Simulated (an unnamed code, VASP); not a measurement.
**Cross-check of In16Sb3As6P7 (InAs0.40Sb0.19P0.41, zinc blende) between VASP and the unnamed code**

Aim: how closely do two programs agree when they are given the same cell, functional and k mesh? The cell is invented: As first built, before any earlier steps moved the atoms or strained the cell (in the runner's words): 1x2x2 conventional cells of the InP type (32 atoms: 7 P, 6 As, 16 In, 3 Sb); P/As/Sb share their sites, the best of 600 random draws by like-pair counts in two shells; start lattice by linear mixing of the end members' cells; atoms moved at random by 0.02 A. It may not be a known or stable phase. Of the first pair: The structure shown is the end of the unnamed-code relaxation below.

Method: plane waves, with VASP 6.6.1 beside it; PBE and PBEsol, in the unnamed code.

### 1. The starting structure

The cell holds 32 atoms: 7 P, 6 As, 16 In and 3 Sb. Cell: a = 6.167 Å, b = 12.343 Å, c = 12.328 Å, α = 90.0°, β = 90.0°, γ = 90.0°. It derives from InP (InP type, space group 216), repeated 1×2×2. As first built, before any earlier steps moved the atoms or strained the cell (in the runner's words): 1x2x2 conventional cells of the InP type (32 atoms: 7 P, 6 As, 16 In, 3 Sb); P/As/Sb share their sites, the best of 600 random draws by like-pair counts in two shells; start lattice by linear mixing of the end members' cells; atoms moved at random by 0.02 A.

### 2. The unnamed code: relaxation, PBE

Unnamed-code runs on PAW files that the input asks for by source.

This run makes the geometry at which the two programs are then compared.

The input, input.yaml:

```yaml
crystal:
  lattice:
    - [6.16712, 0.00019, -0.00082]
    - [0.00039, 12.34277, 0.00344]
    - [-0.00163, 0.00344, 12.32847]
  atoms:
    - { symbol: P, position: [0.25038, 0.12094, 0.37461] }
    - { symbol: P, position: [0.75067, 0.11974, 0.12457] }
    - { symbol: P, position: [0.25137, 0.12465, 0.87652] }
    - { symbol: P, position: [0.25113, 0.36466, 0.63025] }
    - { symbol: P, position: [0.74988, 0.3686, 0.87295] }
    - { symbol: P, position: [0.25033, 0.88219, 0.12475] }
    - { symbol: P, position: [0.75102, 0.88536, 0.36931] }
    - { symbol: As, position: [0.75045, 0.36509, 0.37831] }
    - { symbol: As, position: [0.75086, 0.12579, 0.62565] }
    - { symbol: As, position: [0.75154, 0.63157, 0.12119] }
    - { symbol: As, position: [0.25143, 0.62442, 0.87674] }
    - { symbol: As, position: [0.25012, 0.88333, 0.62526] }
    - { symbol: As, position: [0.75055, 0.87996, 0.87955] }
    - { symbol: In, position: [0.00805, 0.00473, 0.00318] }
    - { symbol: In, position: [0.99089, 0.23489, 0.25396] }
    - { symbol: In, position: [0.49722, 0.00288, 0.2478] }
    - { symbol: In, position: [0.5186, 0.23907, 0.99347] }
    - { symbol: In, position: [0.99804, 0.00276, 0.49476] }
    - { symbol: In, position: [0.00522, 0.24798, 0.75429] }
    - { symbol: In, position: [0.49657, 0.00531, 0.75388] }
    - { symbol: In, position: [0.48478, 0.2449, 0.50154] }
    - { symbol: In, position: [0.97966, 0.50183, 0.99084] }
    - { symbol: In, position: [0.99105, 0.76494, 0.24283] }
    - { symbol: In, position: [0.52827, 0.50038, 0.25011] }
    - { symbol: In, position: [0.48897, 0.75556, 0.00372] }
    - { symbol: In, position: [0.0095, 0.48223, 0.50626] }
    - { symbol: In, position: [0.01211, 0.7569, 0.75575] }
    - { symbol: In, position: [0.48763, 0.48615, 0.75586] }
    - { symbol: In, position: [0.51005, 0.76848, 0.4962] }
    - { symbol: Sb, position: [0.25027, 0.37068, 0.12253] }
    - { symbol: Sb, position: [0.2477, 0.62826, 0.37478] }
    - { symbol: Sb, position: [0.74781, 0.62353, 0.62762] }
kpoints:
  mp_grid: { grid: [3, 2, 2], shift: [0.0, 0.5, 0.5] }
hamiltonian:
  xc: pbe
  pseudopotentials: { kind: paw, source: dft }
scf:
  occupations: { method: fermi_dirac, width: 0.01 }
output:
  forces: true
  stress: true
relax:
  f_tol: 0.02
  max_steps: 15
  cell: { stress_tol: 0.1 }
basis: {}
```

Launch:

```
> dft run input.yaml --threads 8 --pin off --max-ram 15360MiB --backend cpu --events-out ev --progress --plain --runs-dir out
```

Numbers of over 12 decimals in the logs are rounded to 6 here.

The log of the run:

```text
The last accepted step is kept in <dir> (removed where the run ends without a failure and the disk answers)
Engine: dft, x86_64-unknown-linux-gnu
Pseudopotentials: kind: paw
Pseudopotential: P, paw, valence charge 5, recommended cutoff 600 eV (normal), P.paw
Pseudopotential: As, paw, valence charge 15, recommended cutoff 550 eV (normal), As.paw
Pseudopotential: In, paw, valence charge 21, recommended cutoff 710 eV (normal), In.paw
Pseudopotential: Sb, paw, valence charge 21, recommended cutoff 460 eV (normal), Sb.paw
Functional definition: PBE
  parameter kappa = 0.804
  parameter beta = 0.066725
  exchange = pbe_x(kappa = kappa, mu = beta*pi^2/3)
  correlation = pbe_c(beta = beta)
Crystal: 32 atoms, lattice volume = 938.435 Å³
Basis set: ecut = 710 eV, 40341 PW (Γ), exchange–correlation on 120×240×240 points (8 copies of the dense FFT grid, shifted against one another)
Bands: 315, of which v1, the nominal top of the filled ones, is band 262 counted from 1 (261 counted from 0)
Symmetry: 1 space group operations
Space group: P1 (ITA 1), of the structure as read, at distance tolerance 9.8e-5 Å
k-points: 6 of 12 (time reversal used)
Non-local potential: P, projectors of the file, l = 0: 2, l = 1: 2, l = 2: 1
Non-local potential: As, projectors of the file, l = 0: 2, l = 1: 2, l = 2: 3, l = 3: 1
Non-local potential: In, projectors of the file, l = 0: 3, l = 1: 3, l = 2: 2, l = 3: 2
Non-local potential: Sb, projectors of the file, l = 0: 2, l = 1: 4, l = 2: 3, l = 3: 2
PAW form: soft (Blöchl's): semilocal exchange-correlation on the pseudo side does not see the compensation charge
PAW one-centre angular grid: P, 110 points (default); XC on 64 Gauss nodes
PAW one-centre angular grid: As, 590 points (default); XC on 64 Gauss nodes
PAW one-centre angular grid: In, 590 points (default); XC on 64 Gauss nodes
PAW one-centre angular grid: Sb, 590 points (default); XC on 64 Gauss nodes
Initial density: superposition of atomic densities (chi_scale 0.1, normalization cell, long waves kept (reshape's long-wave potential 0.16 eV rms))
Initial wavefunctions: pseudopotential atomic-orbital guess
Functional: x = pbe(κ = 0.804, μ = 0.219515), c = pbe(β = 0.066725)
SCF iter   1: F=—  HF=-205687.270609 eV  |F-HF|=—  |Δ(HF+E_count)|=         —  Δρ=3.10e-2  dr2=1.32e1  ethr=3.10e-3  ⟨swp⟩=7.0  Hψ=7365  notcnv=0
preconditioner: auto → Resta (q_TF=auto, 2.476 Å⁻¹)  ε∞=3.2  [insulator: Δε(μ)=0.837 eV  Ē_g=13.908 eV  σ=0.010 eV  W_gap=1.00  n_scr=232 (ndim 8)  ℏωp=20.6 eV  f_vac=0.054  D(μ)=0.00/eV (n_scr^D=0)  ε∞_Penn≈3.2]
SCF iter   2: F=—  HF=-205684.760181 eV  |F-HF|=—  |Δ(HF+E_count)|=    2.51e0  Δρ=1.59e-2  dr2=2.31e0  ethr=2.52e-3  ⟨swp⟩=2.0  Hψ=2216  notcnv=0  defer=280
SCF iter   3: F=—  HF=-205684.433805 eV  |F-HF|=—  |Δ(HF+E_count)|=   3.26e-1  Δρ=7.00e-3  dr2=5.64e-1  ethr=4.41e-4  ⟨swp⟩=2.0  Hψ=1853  notcnv=0  defer=280
SCF iter   4: F=—  HF=-205684.424105 eV  |F-HF|=—  |Δ(HF+E_count)|=   9.70e-3  Δρ=1.50e-3  dr2=7.12e-2  ethr=1.08e-4  ⟨swp⟩=2.0  Hψ=2782  notcnv=0  defer=280
SCF iter   5: F=—  HF=-205684.430102 eV  |F-HF|=—  |Δ(HF+E_count)|=   6.00e-3  Δρ=6.70e-4  dr2=8.04e-3  ethr=1.36e-5  ⟨swp⟩=2.8  Hψ=3016  notcnv=0  defer=280
SCF iter   6: F=—  HF=-205684.436705 eV  |F-HF|=—  |Δ(HF+E_count)|=   6.60e-3  Δρ=2.91e-4  dr2=1.78e-3  ethr=1.53e-6  ⟨swp⟩=2.0  Hψ=2898  notcnv=0  defer=280
SCF iter   7: F=—  HF=-205684.438145 eV  |F-HF|=—  |Δ(HF+E_count)|=   1.44e-3  Δρ=9.25e-5  dr2=2.50e-4  ethr=3.39e-7  ⟨swp⟩=2.0  Hψ=2782  notcnv=0  defer=280
SCF iter   8: F=—  HF=-205684.438233 eV  |F-HF|=—  |Δ(HF+E_count)|=   8.84e-5  Δρ=3.36e-5  dr2=2.45e-5  ethr=4.76e-8  ⟨swp⟩=2.0  Hψ=2744  notcnv=0  defer=280
SCF iter   9: F=—  HF=-205684.440485 eV  |F-HF|=—  |Δ(HF+E_count)|=   2.25e-3  Δρ=1.25e-5  dr2=2.26e-6  ethr=4.68e-9  ⟨swp⟩=2.0  Hψ=2759  notcnv=0  defer=280
SCF iter  10: F=—  HF=-205684.440488 eV  |F-HF|=—  |Δ(HF+E_count)|=   3.44e-6  Δρ=4.87e-6  dr2=2.27e-7  ethr=4.32e-10  ⟨swp⟩=2.0  Hψ=2744  notcnv=0  defer=280
SCF iter  11: F=-205684.440489 eV  HF=-205684.440489 eV  |F-HF|=4.78e-8  |Δ(HF+E_count)|=   7.51e-7  Δρ=1.57e-6  dr2=4.16e-8  ethr=1.91e-11  ⟨swp⟩=5.0  Hψ=5500  notcnv=0
SCF 1 converged in 11 iterations: F = -205684.440489 eV  dr2 = 4.16e-8
  greatest PAW one-centre occupation: 1.000 electrons in one spin orbital (limit 2), on the Sb atom at site 31 (counted from 0), in its partial waves of l = 1
relax step   1: F+E_penalty+E_count = -205684.44048902 eV  Δ(F+E_penalty+E_count) = +0.000e0 eV  max|allowed force component| = 1.509e-2 eV/Å  Δτ_max = 0.0000 Å  P = +0.015 GPa  Ω = 938.435 Å³  (11 SCF iters, dr2 threshold 1.00e-7 eV, accepted)
Initial density: handed on by an earlier stage of this run
Initial wavefunctions: pseudopotential atomic-orbital guess (no wavefunctions were taken with the density)
iter 1 solved again at ethr=6.40e-8 eV; its pass at ethr=3.10e-3 eV (dr2=3.35e-4 eV) is discarded
SCF iter   1: F=—  HF=-205684.438258 eV  |F-HF|=—  |Δ(HF+E_count)|=         —  Δρ=1.73e-6  dr2=4.56e-8  ethr=6.40e-8  ⟨swp⟩=4.3  Hψ=14264  notcnv=0
[...]
SCF 2 converged in 4 iterations: F = -205684.440489 eV  dr2 = 1.26e-9
relax step   2: F+E_penalty+E_count = -205684.44048905 eV  Δ(F+E_penalty+E_count) = -3.004e-8 eV  max|allowed force component| = 1.509e-2 eV/Å  Δτ_max = 0.0000 Å  P = +0.015 GPa  Ω = 938.435 Å³  stress off target by 5.56e-2 GPa  SCF on the basis re-selected at this cell (its energy is not comparable with the rows above)  (4 SCF iters)
basis re-selected at this cell: Δ(F+E_penalty+E_count) = -3.004e-8 eV, ΔP = -0.000 GPa vs the last step (what re-selecting the basis moved, of the pressure what is left beyond the Pulay correction that the steps carried, after the strain that the cell walked since its last selection, with what the two solves' SCF thresholds leave and, on support functions, any second-order correction that the steps lacked; it is no m [...]
SCF converged after 4 iterations
Free energy (F): -205684.440489 eV
Harris-Foulkes:  -205684.440489 eV  (|F-HF|=3.20e-10)
Internal energy: -205684.440489 eV  (E = F + TS)
E sigma→0 (E₀):  -205684.440489 eV
Fermi energy:    8.233988 eV
--- Per-component energies (eV) ---
  E_band       = -14218.296818
  E_kinetic    = 16854.652500
  E_local      = -134622.217496  (includes V_loc(G=0)·N_el)
  E_nonlocal   = 24328.742664
  E_hartree    = 50290.688259
  E_xc         = -7950.844358
  E_vxc        = -6385.639050  (∫ρ·V_xc dr)
  E_paw        = -95641.306762  (= ΣΔE_a)
  E_vpaw       = -14975.206280  (= ΣTr[D̂ρ^β])
  E_aug_tail   = 0.000690  (compensation charges beyond the density's cutoff)
  E_ewald      = -58944.155987
  E_smearing   = -0.000000  (= −TS)
  E_closure    = -0.000000  (closes the sum)
  Σ components = -205684.440489   (vs F -205684.440489, Δ=0.00e0)
--- Forces (eV/Å), atoms counted from 1 ---
  atom   1  P      0.00258178     0.00567372    -0.00294496
  atom   2  P     -0.00537696     0.00531892    -0.00760892
  atom   3  P     -0.01052033    -0.00101036     0.00211297
  atom   4  P     -0.00372306    -0.00103703    -0.00279293
  atom   5  P      0.00048512    -0.00288791    -0.00112416
  atom   6  P     -0.00172289    -0.00168796     0.00192883
  atom   7  P     -0.00416908    -0.00099646     0.00427821
  atom   8  As    -0.00305722    -0.00678108    -0.00118977
  atom   9  As    -0.00167411    -0.00100437     0.00417085
  atom  10  As     0.00004010    -0.00040052    -0.00482363
  atom  11  As     0.00178176     0.00216425     0.00349486
  atom  12  As    -0.00022997     0.00120836    -0.00020391
  atom  13  As    -0.00382757    -0.00042344    -0.00175259
  atom  14  In     0.00789636     0.00051144     0.00163541
  atom  15  In     0.00065466    -0.00016366    -0.00083875
  atom  16  In     0.00062022    -0.00272721     0.00265489
  atom  17  In     0.01122987    -0.00129274    -0.00261191
  atom  18  In    -0.00014740    -0.00204671    -0.00104371
  atom  19  In     0.00217251     0.00214946    -0.00043804
  atom  20  In     0.00797304    -0.00053424    -0.00016307
  atom  21  In    -0.00012980    -0.00056377    -0.00168657
  atom  22  In    -0.00053612     0.00022366    -0.00042727
  atom  23  In     0.00260255    -0.00148307     0.00191347
  atom  24  In     0.00553772    -0.00185603    -0.00129471
  atom  25  In    -0.00106153    -0.00124846     0.00356373
  atom  26  In     0.00591968    -0.00051176    -0.00334598
  atom  27  In     0.00258027     0.00176784     0.00281074
  atom  28  In     0.00065704     0.00499066    -0.00095562
  atom  29  In     0.00632933     0.00267525     0.00483570
  atom  30  Sb    -0.00865193     0.00781984     0.00895040
  atom  31  Sb    -0.01175138    -0.00381821    -0.01508583
  atom  32  Sb    -0.00248223    -0.00203011     0.00798244
  max |Σ_I F_I| component: 1.69e-6 eV/Å
--- Stress (GPa, compression-positive) ---
        0.012793       0.000459       0.012699
        0.000459       0.013674      -0.038246
        0.012699      -0.038246       0.017267
  P = ⅓ Tr σ = 0.0146 GPa (0.146 kbar)
--- Relaxed structure (1 steps of the walk, 1 accepted, 1 SCFs on fresh bases) ---
  F+E_penalty+E_count = -205684.44048905 eV   max|allowed force component| = 1.509e-2 eV/Å   (the final SCF, on the basis selected at the relaxed cell)
  cell:  # Å, volume = 938.4350 Å³
    - [6.16712, 0.00019, -0.00082]
    - [0.00039, 12.34277, 0.00344]
    - [-0.00163, 0.00344, 12.32847]
  atoms:
    - { symbol: P, position: [0.25038, 0.12094, 0.374610] }
    - { symbol: P, position: [0.750670, 0.119740, 0.12457] }
    - { symbol: P, position: [0.251370, 0.124650, 0.87652] }
    - { symbol: P, position: [0.251130, 0.364660, 0.63025] }
    - { symbol: P, position: [0.749880, 0.3686, 0.87295] }
    - { symbol: P, position: [0.250330, 0.882190, 0.124750] }
    - { symbol: P, position: [0.751020, 0.885360, 0.369310] }
    - { symbol: As, position: [0.75045, 0.36509, 0.37831] }
    - { symbol: As, position: [0.75086, 0.125790, 0.62565] }
    - { symbol: As, position: [0.75154, 0.63157, 0.12119] }
    - { symbol: As, position: [0.25143, 0.624420, 0.87674] }
    - { symbol: As, position: [0.25012, 0.88333, 0.625260] }
    - { symbol: As, position: [0.75055, 0.879960, 0.879550] }
    - { symbol: In, position: [0.00805, 0.00473, 0.00318] }
    - { symbol: In, position: [0.990890, 0.23489, 0.253960] }
    - { symbol: In, position: [0.49722, 0.00288, 0.247800] }
    - { symbol: In, position: [0.518600, 0.239070, 0.99347] }
    - { symbol: In, position: [0.998040, 0.00276, 0.494760] }
    - { symbol: In, position: [0.00522, 0.247980, 0.754290] }
    - { symbol: In, position: [0.496570, 0.00531, 0.75388] }
    - { symbol: In, position: [0.484780, 0.244900, 0.50154] }
    - { symbol: In, position: [0.979660, 0.50183, 0.990840] }
    - { symbol: In, position: [0.99105, 0.76494, 0.242830] }
    - { symbol: In, position: [0.528270, 0.500380, 0.25011] }
    - { symbol: In, position: [0.48897, 0.755560, 0.00372] }
    - { symbol: In, position: [0.0095, 0.48223, 0.50626] }
    - { symbol: In, position: [0.01211, 0.756900, 0.75575] }
    - { symbol: In, position: [0.487630, 0.486150, 0.75586] }
    - { symbol: In, position: [0.510050, 0.768480, 0.4962] }
    - { symbol: Sb, position: [0.250270, 0.37068, 0.12253] }
    - { symbol: Sb, position: [0.247700, 0.62826, 0.37478] }
    - { symbol: Sb, position: [0.74781, 0.623530, 0.62762] }
```

Wall time 2.8 min (8 threads of Intel Xeon at 2.70GHz, shared host); peak memory 11 GiB.

### 3. VASP: single point, PBE, relaxed cell

The same cell, functional, mesh and smearing now go to VASP, with its own data sets.

Lines of VASP's logs that name or quote its potential files are left out.

The input, INCAR:

```
SYSTEM = In16Sb3As6P7
PREC = Accurate
ENCUT = 500
EDIFF = 1E-06
NELM = 120
ISMEAR = -1
SIGMA = 0.01
LREAL = Auto
ALGO = Normal
GGA = PE
NBANDS = 168
LORBIT = 11
LWAVE = .FALSE.
LCHARG = .FALSE.
ISIF = 2
ISYM = 0
LASPH = .TRUE.
GGA_COMPAT = .FALSE.
EFERMI = MIDGAP
KPAR = 4
```

The input, POSCAR:

```
In16Sb3As6P7
1.0
    6.1671200000      0.0001900000     -0.0008200000
    0.0003900000     12.3427700000      0.0034400000
   -0.0016300000      0.0034400000     12.3284700000
P As In Sb
7 6 16 3
Direct
    0.2503800000      0.1209400000      0.3746100000
    0.7506700000      0.1197400000      0.1245700000
    0.2513700000      0.1246500000      0.8765200000
    0.2511300000      0.3646600000      0.6302500000
    0.7498800000      0.3686000000      0.8729500000
    0.2503300000      0.8821900000      0.1247500000
    0.7510200000      0.8853600000      0.3693100000
    0.7504500000      0.3650900000      0.3783100000
    0.7508600000      0.1257900000      0.6256500000
    0.7515400000      0.6315700000      0.1211900000
    0.2514300000      0.6244200000      0.8767400000
    0.2501200000      0.8833300000      0.6252600000
    0.7505500000      0.8799600000      0.8795500000
    0.0080500000      0.0047300000      0.0031800000
    0.9908900000      0.2348900000      0.2539600000
    0.4972200000      0.0028800000      0.2478000000
    0.5186000000      0.2390700000      0.9934700000
    0.9980400000      0.0027600000      0.4947600000
    0.0052200000      0.2479800000      0.7542900000
    0.4965700000      0.0053100000      0.7538800000
    0.4847800000      0.2449000000      0.5015400000
    0.9796600000      0.5018300000      0.9908400000
    0.9910500000      0.7649400000      0.2428300000
    0.5282700000      0.5003800000      0.2501100000
    0.4889700000      0.7555600000      0.0037200000
    0.0095000000      0.4822300000      0.5062600000
    0.0121100000      0.7569000000      0.7557500000
    0.4876300000      0.4861500000      0.7558600000
    0.5100500000      0.7684800000      0.4962000000
    0.2502700000      0.3706800000      0.1225300000
    0.2477000000      0.6282600000      0.3747800000
    0.7478100000      0.6235300000      0.6276200000
```

The input, KPOINTS:

```
Points of the shifted mesh
12
Reciprocal
 0.0000000000  0.2500000000  0.2500000000 1
 0.0000000000  0.2500000000  0.7500000000 1
 0.0000000000  0.7500000000  0.2500000000 1
 0.0000000000  0.7500000000  0.7500000000 1
 0.3333333333  0.2500000000  0.2500000000 1
 0.3333333333  0.2500000000  0.7500000000 1
 0.3333333333  0.7500000000  0.2500000000 1
 0.3333333333  0.7500000000  0.7500000000 1
 0.6666666667  0.2500000000  0.2500000000 1
 0.6666666667  0.2500000000  0.7500000000 1
 0.6666666667  0.7500000000  0.2500000000 1
 0.6666666667  0.7500000000  0.7500000000 1
```

PAW data sets: P, As, In_d and Sb (PBE family, release 64).

Launch:

```
> mpirun -np 4 vasp_std
```

The log of the run:

```text
[banner, memory and clock lines left out]
running    4 mpi-ranks, on    1 nodes
[...]
LDA part: xc-table for (Slater+PW92), standard interpolation
 POSCAR, INCAR and KPOINTS ok, starting setup
[...]
entering main loop
       N       E                     dE             d eps       ncg     rms          rms(c)
DAV:   1     0.314250664495E+04    0.31425E+04   -0.11812E+05  4032   0.183E+03
DAV:   2     0.426042514912E+03   -0.27165E+04   -0.26647E+04  4032   0.500E+02
DAV:   3    -0.793933463548E+02   -0.50544E+03   -0.47874E+03  4496   0.224E+02
DAV:   4    -0.128050923380E+03   -0.48658E+02   -0.47988E+02  4888   0.649E+01
[...]
DAV:  14    -0.125385111545E+03   -0.21586E-04   -0.37743E-05  3688   0.242E-02    0.172E-02
DAV:  15    -0.125385112864E+03   -0.13188E-05   -0.39168E-06  3648   0.107E-02    0.637E-03
DAV:  16    -0.125385113652E+03   -0.78735E-06   -0.21982E-06  2816   0.673E-03
   1 F= -.12538511E+03 E0= -.12538511E+03  d E =-.240266E-20
```

OUTCAR, selected parts (step 3):

```text
  Total       -0.0219714      0.0095215      0.0127009     -0.0094832     -0.2342108      0.0756386
  in kB       -0.0375115      0.0162560      0.0216841     -0.0161906     -0.3998649      0.1291367
  external PRESSURE =       0.0001429 kB  Pullay stress =       0.0000000 kB

 POSITION                                       TOTAL-FORCE (eV/Angst)
 -----------------------------------------------------------------------------------
      1.54356      1.49407      4.61858         0.001462      0.010389     -0.003607
      4.62932      1.47849      1.53555        -0.004051      0.006271     -0.007757
      1.54885      1.54159     10.80637        -0.007652      0.000211      0.007721
      1.54786      4.50313      7.77107        -0.003946      0.004445     -0.001894
      4.62332      4.55269     10.76279         0.001062     -0.008817      0.000254
      1.54396     10.88914      1.54081        -0.003817     -0.002896     -0.002059
      4.63137     10.92921      4.55546        -0.003808     -0.001048      0.001023
      4.62764      4.50767      4.66462        -0.002224     -0.007045      0.000538
      4.62967      1.55489      7.71312         0.000879     -0.001490      0.004689
      4.63489      7.79588      1.49564         0.001354      0.000020     -0.003721
      1.54941      7.71014     10.81080         0.003982      0.001989      0.004057
      1.54185     10.90494      7.71133         0.000017      0.002030      0.001952
      4.62764     10.86431     10.84592        -0.003027     -0.001002     -0.000070
      0.04964      0.05839      0.03921         0.010155     -0.002344      0.005216
[...]
-----------------------------------------------------------------------------------
    total drift:                               -0.008353      0.003710     -0.030024

  FREE ENERGIE OF THE ION-ELECTRON SYSTEM (eV)
  ---------------------------------------------------
  free  energy   TOTEN  =      -125.3851136517 eV

  energy  without entropy=     -125.3851136517  energy(sigma->0) =     -125.38511365

[... 3 further parts left out ...]
[key lines of the parts left out:]
E-fermi :   4.8530
```

The run ends at a pressure of 0.00 GPa, with forces up to 0.019 eV/Å.

(Part 1 of 2 ends here.)

[Lines on the potential files, build, host, timing and source positions are cut from VASP's logs without a mark.]

[Logs are printed without paths, hosts, clocks, repeated set-up lines and the standing remarks that a program may print on its own settings, such as how far it seeks lower states.]

[Hosts, paths, dates, database ids (printed as entryN), source tags and the programs' standing remarks are cut or masked in the printed files.]

[VASP runs that did not converge can be left out without a line of their own.]
